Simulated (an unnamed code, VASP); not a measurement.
# MnO2: VASP beside the unnamed code

Wanted: the spread between two codes on one cell, functional and k mesh. The cell is a member of a volume series, scaled by 0.94 from a relaxed one, so a pressure remains.

Program: the unnamed code. Level of theory: plane waves, with VASP 6.6.1 beside it; single point at PBE, DFT+U. Results are calculated unless marked as measured.

In doubt: warnings of the run leave room for a lower electronic state, so energies may not be the lowest and differences between runs may mislead.

## (1) Set-up

It takes space group P4_2/mnm (No. 136, tetragonal). Conventional cell: a = 4.361 Å, b = 4.361 Å, c = 2.836 Å, α = 90.00°, β = 90.00°, γ = 90.00°. Nearest to Mn lie 6 O at 1.86 to 1.88 Å. O has 3 Mn at 1.86 to 1.88 Å nearest. Farther neighbours and most contacts between anions are not listed.

## (2) VASP: single point, PBE, DFT+U, volume scaled by 0.94

With cell and atoms fixed, the geometry can't cause a difference; cores, projectors, grids and the points listed under the comparison can.

Lines of VASP's logs that name or quote its potential files are left out.

Input file INCAR:

```
SYSTEM = MnO2
PREC = Accurate
ENCUT = 520
EDIFF = 1E-06
NELM = 100
ISMEAR = 0
SIGMA = 0.05
LREAL = .FALSE.
ALGO = Normal
GGA = PE
NBANDS = 34
ISPIN = 2
MAGMOM = 2.799 2.799 0.054 0.054 0.054 0.054
LDAU = .TRUE.
LDAUTYPE = 2
LDAUL = 2 -1
LDAUU = 1 0
LDAUJ = 0 0
LDAUPRINT = 1
LASPH = .TRUE.
LMAXMIX = 4
LORBIT = 11
LWAVE = .FALSE.
LCHARG = .FALSE.
KPAR = 2
ISIF = 2
```

Input file POSCAR:

```
MnO2
1.0
    4.3606950854      0.0000000000      0.0000000000
    0.0000000000      4.3606950854      0.0000000000
    0.0000000000      0.0000000000      2.8363316693
Mn O
2 4
Direct
    0.5000000000      0.5000000000      0.5000000000
    0.0000000000      0.0000000000      0.0000000000
    0.8055697410      0.1944302590      0.5000000000
    0.6944302590      0.6944302590      0.0000000000
    0.1944302590      0.8055697410      0.5000000000
    0.3055697410      0.3055697410      0.0000000000
```

Input file KPOINTS:

```
Automatic mesh
0
Gamma
5 5 7
0 0 0
```

The projector-augmented-wave data sets are Mn_pv and O (PBE family, release 64).

The run is started by

```bash
$ mpirun -np 2 vasp_std
```

Numbers of over 12 decimals in the logs are rounded to 6 here.

Log:

```text
[banner, memory and clock lines left out]
running    2 mpi-ranks, on    1 nodes
 distrk:  each k-point on    1 cores,    2 groups
 distr:  one band on    1 cores,    1 groups

 POSCAR found type information on POSCAR MnO
 POSCAR found :  2 types and       6 ions
 LDA part: xc-table for (Slater+PW92), standard interpolation
 POSCAR, INCAR and KPOINTS ok, starting setup
 FFT: planning ... GRIDC
 FFT: planning ... GRID_SOFT
 FFT: planning ... GRID
 WAVECAR not read
 entering main loop
       N       E                     dE             d eps       ncg     rms          rms(c)
DAV:   1     0.636477120465E+03    0.63648E+03   -0.27774E+04  3328   0.177E+03
DAV:   2    -0.169950092729E+01   -0.63818E+03   -0.58290E+03  3598   0.517E+02
DAV:   3    -0.603878540507E+02   -0.58688E+02   -0.57414E+02  3400   0.169E+02
DAV:   4    -0.615914759343E+02   -0.12036E+01   -0.11997E+01  3462   0.248E+01
DAV:   5    -0.616063701480E+02   -0.14894E-01   -0.14887E-01  3450   0.294E+00    0.465E+01
DAV:   6    -0.536025914572E+02    0.80038E+01   -0.10128E+02  3802   0.106E+02    0.493E+01
DAV:   7    -0.483841655333E+02    0.52184E+01   -0.62382E+01  3446   0.103E+02    0.218E+01
DAV:   8    -0.464732313630E+02    0.19109E+01   -0.57540E+00  3478   0.249E+01    0.840E+00
DAV:   9    -0.460837396635E+02    0.38949E+00   -0.12380E+00  4272   0.133E+01    0.351E+00
DAV:  10    -0.461005694589E+02   -0.16830E-01   -0.25495E-01  3404   0.378E+00    0.183E+00
DAV:  11    -0.461010594609E+02   -0.49000E-03   -0.18102E-02  3426   0.138E+00    0.783E-01
DAV:  12    -0.461003663897E+02    0.69307E-03   -0.31874E-03  3594   0.578E-01    0.258E-01
DAV:  13    -0.460998761984E+02    0.49019E-03   -0.78382E-04  4058   0.376E-01    0.104E-01
DAV:  14    -0.460998618126E+02    0.14386E-04   -0.19817E-04  3690   0.138E-01    0.448E-02
DAV:  15    -0.460998668782E+02   -0.50656E-05   -0.30164E-05  3486   0.632E-02    0.247E-02
DAV:  16    -0.460998667851E+02    0.93141E-07   -0.59688E-06  2878   0.179E-02
   1 F= -.46099867E+02 E0= -.46099797E+02  d E =-.138971E-03  mag=     5.9995
```

Hardware: 2 MPI ranks of AMD EPYC 7R43 (Zen 3), shared host.

Parts of OUTCAR (step 2):

```text
ion  position               nearest neighbor table
   1  0.500  0.500  0.500-   4 1.86   6 1.86   4 1.86   6 1.86   5 1.88   3 1.88
   2  0.000  0.000  0.000-   3 1.86   5 1.86   3 1.86   5 1.86   4 1.88   6 1.88
   3  0.806  0.194  0.500-   2 1.86   2 1.86   1 1.88
   4  0.694  0.694  0.000-   1 1.86   1 1.86   2 1.88
   5  0.194  0.806  0.500-   2 1.86   2 1.86   1 1.88
   6  0.306  0.306  0.000-   1 1.86   1 1.86   2 1.88

  LATTYP: Found a simple tetragonal cell.
 ALAT       =     4.3606950854
 C/A-ratio  =     0.6504310927

 Subroutine GETGRP returns: Found 16 space group operations
 (whereof  8 operations were pure point group operations)

The static configuration has the point symmetry D_2h.
 The point group associated with its full space group is D_4h.

 Found     24 irreducible k-points:

   k-points           NKPTS =     24   k-points in BZ     NKDIM =     24   number of bands    NBANDS=     34

   dimension x,y,z NGX =    32 NGY =   32 NGZ =   24
   dimension x,y,z NGXF=    64 NGYF=   64 NGZF=   48

   ENCUT  =  520.0 eV  38.22 Ry    6.18 a.u.   8.11  8.11  5.27*2*pi/ulx,y,z

   NELECT =      50.0000    total number of electrons

 k-points in reciprocal lattice and weights: Automatic mesh
   0.00000000  0.00000000  0.00000000       0.006
   0.20000000  0.00000000  0.00000000       0.023
   0.40000000  0.00000000  0.00000000       0.023
   0.20000000  0.20000000  0.00000000       0.023
   0.40000000  0.20000000  0.00000000       0.046
   0.40000000  0.40000000  0.00000000       0.023
   0.00000000  0.00000000  0.14285714       0.011
   0.20000000  0.00000000  0.14285714       0.046
   0.40000000  0.00000000  0.14285714       0.046
[...]
0.40000000  0.20000000  0.42857143       0.091
   0.40000000  0.40000000  0.42857143       0.046

atom =   1  type =  1  l = 2

 onsite density matrix

spin component  1

  0.6030  0.0000 -0.1973  0.0000  0.0000
  0.0000  0.7151  0.0000 -0.2388  0.0000
 -0.1973  0.0000  0.8256  0.0000  0.0000
  0.0000 -0.2388  0.0000  0.7151  0.0000
  0.0000  0.0000  0.0000  0.0000  0.9667

spin component  2

  0.2687  0.0000  0.1075  0.0000 -0.0000
  0.0000  0.2643  0.0000  0.1102  0.0000
  0.1075  0.0000  0.1666  0.0000  0.0000
  0.0000  0.1102  0.0000  0.2643  0.0000
 -0.0000  0.0000  0.0000  0.0000  0.1629

 occupancies and eigenvectors

  o =  0.0986  v =  0.0000  0.0000  0.0000  0.0000  0.0000 -0.5342  0.0000  0.8453 -0.0000 -0.0000      0.0000  0.0000  0.0000  0.0000  0.0000  0.0000  0.0000  0.0000  0.0000  0.0000
  o =  0.1542  v =  0.0000  0.0000  0.0000  0.0000  0.0000 -0.0000 -0.7071  0.0000  0.7071 -0.0000      0.0000  0.0000  0.0000  0.0000  0.0000  0.0000  0.0000  0.0000  0.0000  0.0000
  o =  0.1629  v =  0.0000  0.0000  0.0000  0.0000  0.0000 -0.0000 -0.0000  0.0000  0.0000  1.0000      0.0000  0.0000  0.0000  0.0000  0.0000  0.0000  0.0000  0.0000  0.0000  0.0000
  o =  0.3366  v =  0.0000  0.0000  0.0000  0.0000  0.0000 -0.8453 -0.0000 -0.5342 -0.0000 -0.0000      0.0000  0.0000  0.0000  0.0000  0.0000  0.0000  0.0000  0.0000  0.0000  0.0000
  o =  0.3745  v =  0.0000  0.0000  0.0000  0.0000  0.0000  0.0000 -0.7071  0.0000 -0.7071  0.0000      0.0000  0.0000  0.0000  0.0000  0.0000  0.0000  0.0000  0.0000  0.0000  0.0000
  o =  0.4763  v =  0.0000 -0.7071  0.0000 -0.7071 -0.0000  0.0000  0.0000  0.0000  0.0000  0.0000      0.0000  0.0000  0.0000  0.0000  0.0000  0.0000  0.0000  0.0000  0.0000  0.0000
  o =  0.4878  v =  0.8635  0.0000  0.5044  0.0000 -0.0000  0.0000  0.0000  0.0000  0.0000  0.0000      0.0000  0.0000  0.0000  0.0000  0.0000  0.0000  0.0000  0.0000  0.0000  0.0000
  o =  0.9408  v = -0.5044  0.0000  0.8635  0.0000 -0.0000  0.0000  0.0000  0.0000  0.0000  0.0000      0.0000  0.0000  0.0000  0.0000  0.0000  0.0000  0.0000  0.0000  0.0000  0.0000
  o =  0.9538  v =  0.0000 -0.7071  0.0000  0.7071 -0.0000  0.0000  0.0000  0.0000  0.0000  0.0000      0.0000  0.0000  0.0000  0.0000  0.0000  0.0000  0.0000  0.0000  0.0000  0.0000
  o =  0.9667  v =  0.0000  0.0000 -0.0000  0.0000 -1.0000  0.0000  0.0000  0.0000  0.0000  0.0000      0.0000  0.0000  0.0000  0.0000  0.0000  0.0000  0.0000  0.0000  0.0000  0.0000

atom =   2  type =  1  l = 2

 onsite density matrix

spin component  1

  0.6030  0.0000  0.1973  0.0000  0.0000
  0.0000  0.7151  0.0000  0.2388  0.0000
  0.1973  0.0000  0.8256  0.0000 -0.0000
[...]
o =  0.1542  v =  0.0000  0.0000  0.0000  0.0000  0.0000  0.0000 -0.7071  0.0000 -0.7071 -0.0000      0.0000  0.0000  0.0000  0.0000  0.0000  0.0000  0.0000  0.0000  0.0000  0.0000
  o =  0.1629  v =  0.0000  0.0000  0.0000  0.0000  0.0000 -0.0000  0.0000 -0.0000  0.0000 -1.0000      0.0000  0.0000  0.0000  0.0000  0.0000  0.0000  0.0000  0.0000  0.0000  0.0000
  o =  0.3366  v =  0.0000  0.0000  0.0000  0.0000  0.0000 -0.8453 -0.0000  0.5342  0.0000  0.0000      0.0000  0.0000  0.0000  0.0000  0.0000  0.0000  0.0000  0.0000  0.0000  0.0000
  o =  0.3745  v =  0.0000  0.0000  0.0000  0.0000  0.0000  0.0000 -0.7071  0.0000  0.7071 -0.0000      0.0000  0.0000  0.0000  0.0000  0.0000  0.0000  0.0000  0.0000  0.0000  0.0000
  o =  0.4763  v =  0.0000 -0.7071 -0.0000  0.7071 -0.0000  0.0000  0.0000  0.0000  0.0000  0.0000      0.0000  0.0000  0.0000  0.0000  0.0000  0.0000  0.0000  0.0000  0.0000  0.0000
  o =  0.4878  v =  0.8635  0.0000 -0.5044 -0.0000 -0.0000  0.0000  0.0000  0.0000  0.0000  0.0000      0.0000  0.0000  0.0000  0.0000  0.0000  0.0000  0.0000  0.0000  0.0000  0.0000
  o =  0.9408  v = -0.5044 -0.0000 -0.8635 -0.0000 -0.0000  0.0000  0.0000  0.0000  0.0000  0.0000      0.0000  0.0000  0.0000  0.0000  0.0000  0.0000  0.0000  0.0000  0.0000  0.0000
  o =  0.9538  v =  0.0000 -0.7071  0.0000 -0.7071 -0.0000  0.0000  0.0000  0.0000  0.0000  0.0000      0.0000  0.0000  0.0000  0.0000  0.0000  0.0000  0.0000  0.0000  0.0000  0.0000
  o =  0.9667  v = -0.0000 -0.0000 -0.0000 -0.0000  1.0000  0.0000  0.0000  0.0000  0.0000  0.0000      0.0000  0.0000  0.0000  0.0000  0.0000  0.0000  0.0000  0.0000  0.0000  0.0000

 average (electrostatic) potential at core
       1 -70.3962       2 -70.3962       3 -69.5750       4 -69.5750       5 -69.5750
       6 -69.5750

 E-fermi :   5.6404

 spin component 1
 k-point     1 :       0.0000    0.0000    0.0000
  band No.  band energies     occupation
    ...
     24       4.1013      1.00000
     25       4.5763      1.00000
     26       4.5763      1.00000
     27       5.1536      1.00000
     28       5.3426      1.00000
     29       5.6735      0.17498
     30       8.7136      0.00000
     31       8.7136      0.00000
     32       9.3851      0.00000
     33      13.7432      0.00000
    ...

 k-point     2 :       0.2000    0.0000    0.0000
  band No.  band energies     occupation
    ...
     24       4.2074      1.00000
     25       4.2640      1.00000
     26       4.3896      1.00000
     27       5.0140      1.00000
     28       5.2379      1.00000
     29       6.4320      0.00000
     30       8.6172      0.00000
     31       8.6499      0.00000
     32       9.2034      0.00000
     33      14.2826      0.00000
    ...

 k-point     3 :       0.4000    0.0000    0.0000
  band No.  band energies     occupation
    ...
     24       4.0049      1.00000
     25       4.1579      1.00000
     26       4.3074      1.00000
     27       4.8367      1.00000
     28       4.9916      1.00000
     29       7.6069      0.00000
     30       8.4856      0.00000
     31       8.5204      0.00000
     32       8.6039      0.00000
     33      15.4902      0.00000
    ...

 k-point     4 :       0.2000    0.2000    0.0000
  band No.  band energies     occupation
    ...
     24       3.8111      1.00000
     25       4.3371      1.00000
     26       4.5590      1.00000
     27       4.9767      1.00000
     28       5.3833      1.00000
     29       6.6189      0.00000
     30       8.5026      0.00000
     31       8.7009      0.00000
     32       8.9863      0.00000
     33      14.7748      0.00000
    ...

 k-point     5 :       0.4000    0.2000    0.0000
  band No.  band energies     occupation
    ...
     24       3.7466      1.00000
     25       4.0179      1.00000
     26       4.1653      1.00000
     27       5.1556      1.00000
     28       5.3451      1.00000
     29       7.4103      0.00000
     30       8.3376      0.00000
     31       8.4961      0.00000
     32       8.6202      0.00000
     33      15.8754      0.00000
    ...

 k-point     6 :       0.4000    0.4000    0.0000
  band No.  band energies     occupation
    ...
     24       3.6734      1.00000
     25       3.6826      1.00000
     26       3.7631      1.00000
     27       5.5103      0.99988
     28       5.5733      0.97126
     29       7.2883      0.00000
     30       7.7268      0.00000
     31       8.6097      0.00000
     32       8.6809      0.00000
     33      16.7405      0.00000
    ...

  Total        5.1624376      5.1624376      6.4092832     -0.0000000      0.0000000      0.0000000
  in kB      153.3546476    153.3546476    190.3932669     -0.0000000      0.0000000      0.0000000
  external PRESSURE =     165.7008541 kB  Pullay stress =       0.0000000 kB

  energy-cutoff  :      520.00
  volume of cell :       53.93
      direct lattice vectors                 reciprocal lattice vectors
     4.360695085  0.000000000  0.000000000     0.229321239  0.000000000  0.000000000
     0.000000000  4.360695085  0.000000000     0.000000000  0.229321239  0.000000000
     0.000000000  0.000000000  2.836331669     0.000000000  0.000000000  0.352568076

 POSITION                                       TOTAL-FORCE (eV/Angst)
 -----------------------------------------------------------------------------------
      2.18035      2.18035      1.41817         0.000000      0.000000      0.000000
      0.00000      0.00000      0.00000         0.000000      0.000000      0.000000
      3.51284      0.84785      1.41817        -0.219729      0.219729      0.000000
      3.02820      3.02820      0.00000         0.219729      0.219729      0.000000
      0.84785      3.51284      1.41817         0.219729     -0.219729     -0.000000
      1.33250      1.33250      0.00000        -0.219729     -0.219729     -0.000000
 -----------------------------------------------------------------------------------
    total drift:                               -0.000000     -0.000000     -0.000000

  FREE ENERGIE OF THE ION-ELECTRON SYSTEM (eV)
  ---------------------------------------------------
  free  energy   TOTEN  =       -46.0998667851 eV

  energy  without entropy=      -46.0997278140  energy(sigma->0) =      -46.09979730

 total charge
# of ion       s       p       d       tot
------------------------------------------
    1        0.370   6.502   4.915  11.787
    2        0.370   6.502   4.915  11.787
    3        1.570   3.492   0.000   5.062
    4        1.570   3.492   0.000   5.062
    5        1.570   3.492   0.000   5.062
    6        1.570   3.492   0.000   5.062
--------------------------------------------------
tot          7.018  26.974   9.831  43.823

 magnetization (x)
# of ion       s       p       d       tot
------------------------------------------
    1        0.018   0.031   2.698   2.746
    2        0.018   0.031   2.698   2.746
    3       -0.000   0.078   0.000   0.078
    4       -0.000   0.078   0.000   0.078
    5       -0.000   0.078   0.000   0.078
    6       -0.000   0.078   0.000   0.078
--------------------------------------------------
tot          0.035   0.372   5.396   5.803

[... 6 further parts left out ...]
```

The magnetic state follows from one typed start and may not be the lowest. Experiment finds antiferromagnetic order in this phase (below 92.7 K, arxiv:2401.02109), so this ferromagnetic run describes another state.

[end of part 1 of 3]

[Lines on the potential files, build, host, timing and source positions are cut from VASP's logs without a mark.]

[Logs are printed without paths, hosts, clocks, repeated set-up lines and the standing remarks that a program may print on its own settings, such as how far it seeks lower states.]

[Hosts, paths, dates, database ids (printed as entryN), source tags and the programs' standing remarks are cut or masked in the printed files.]
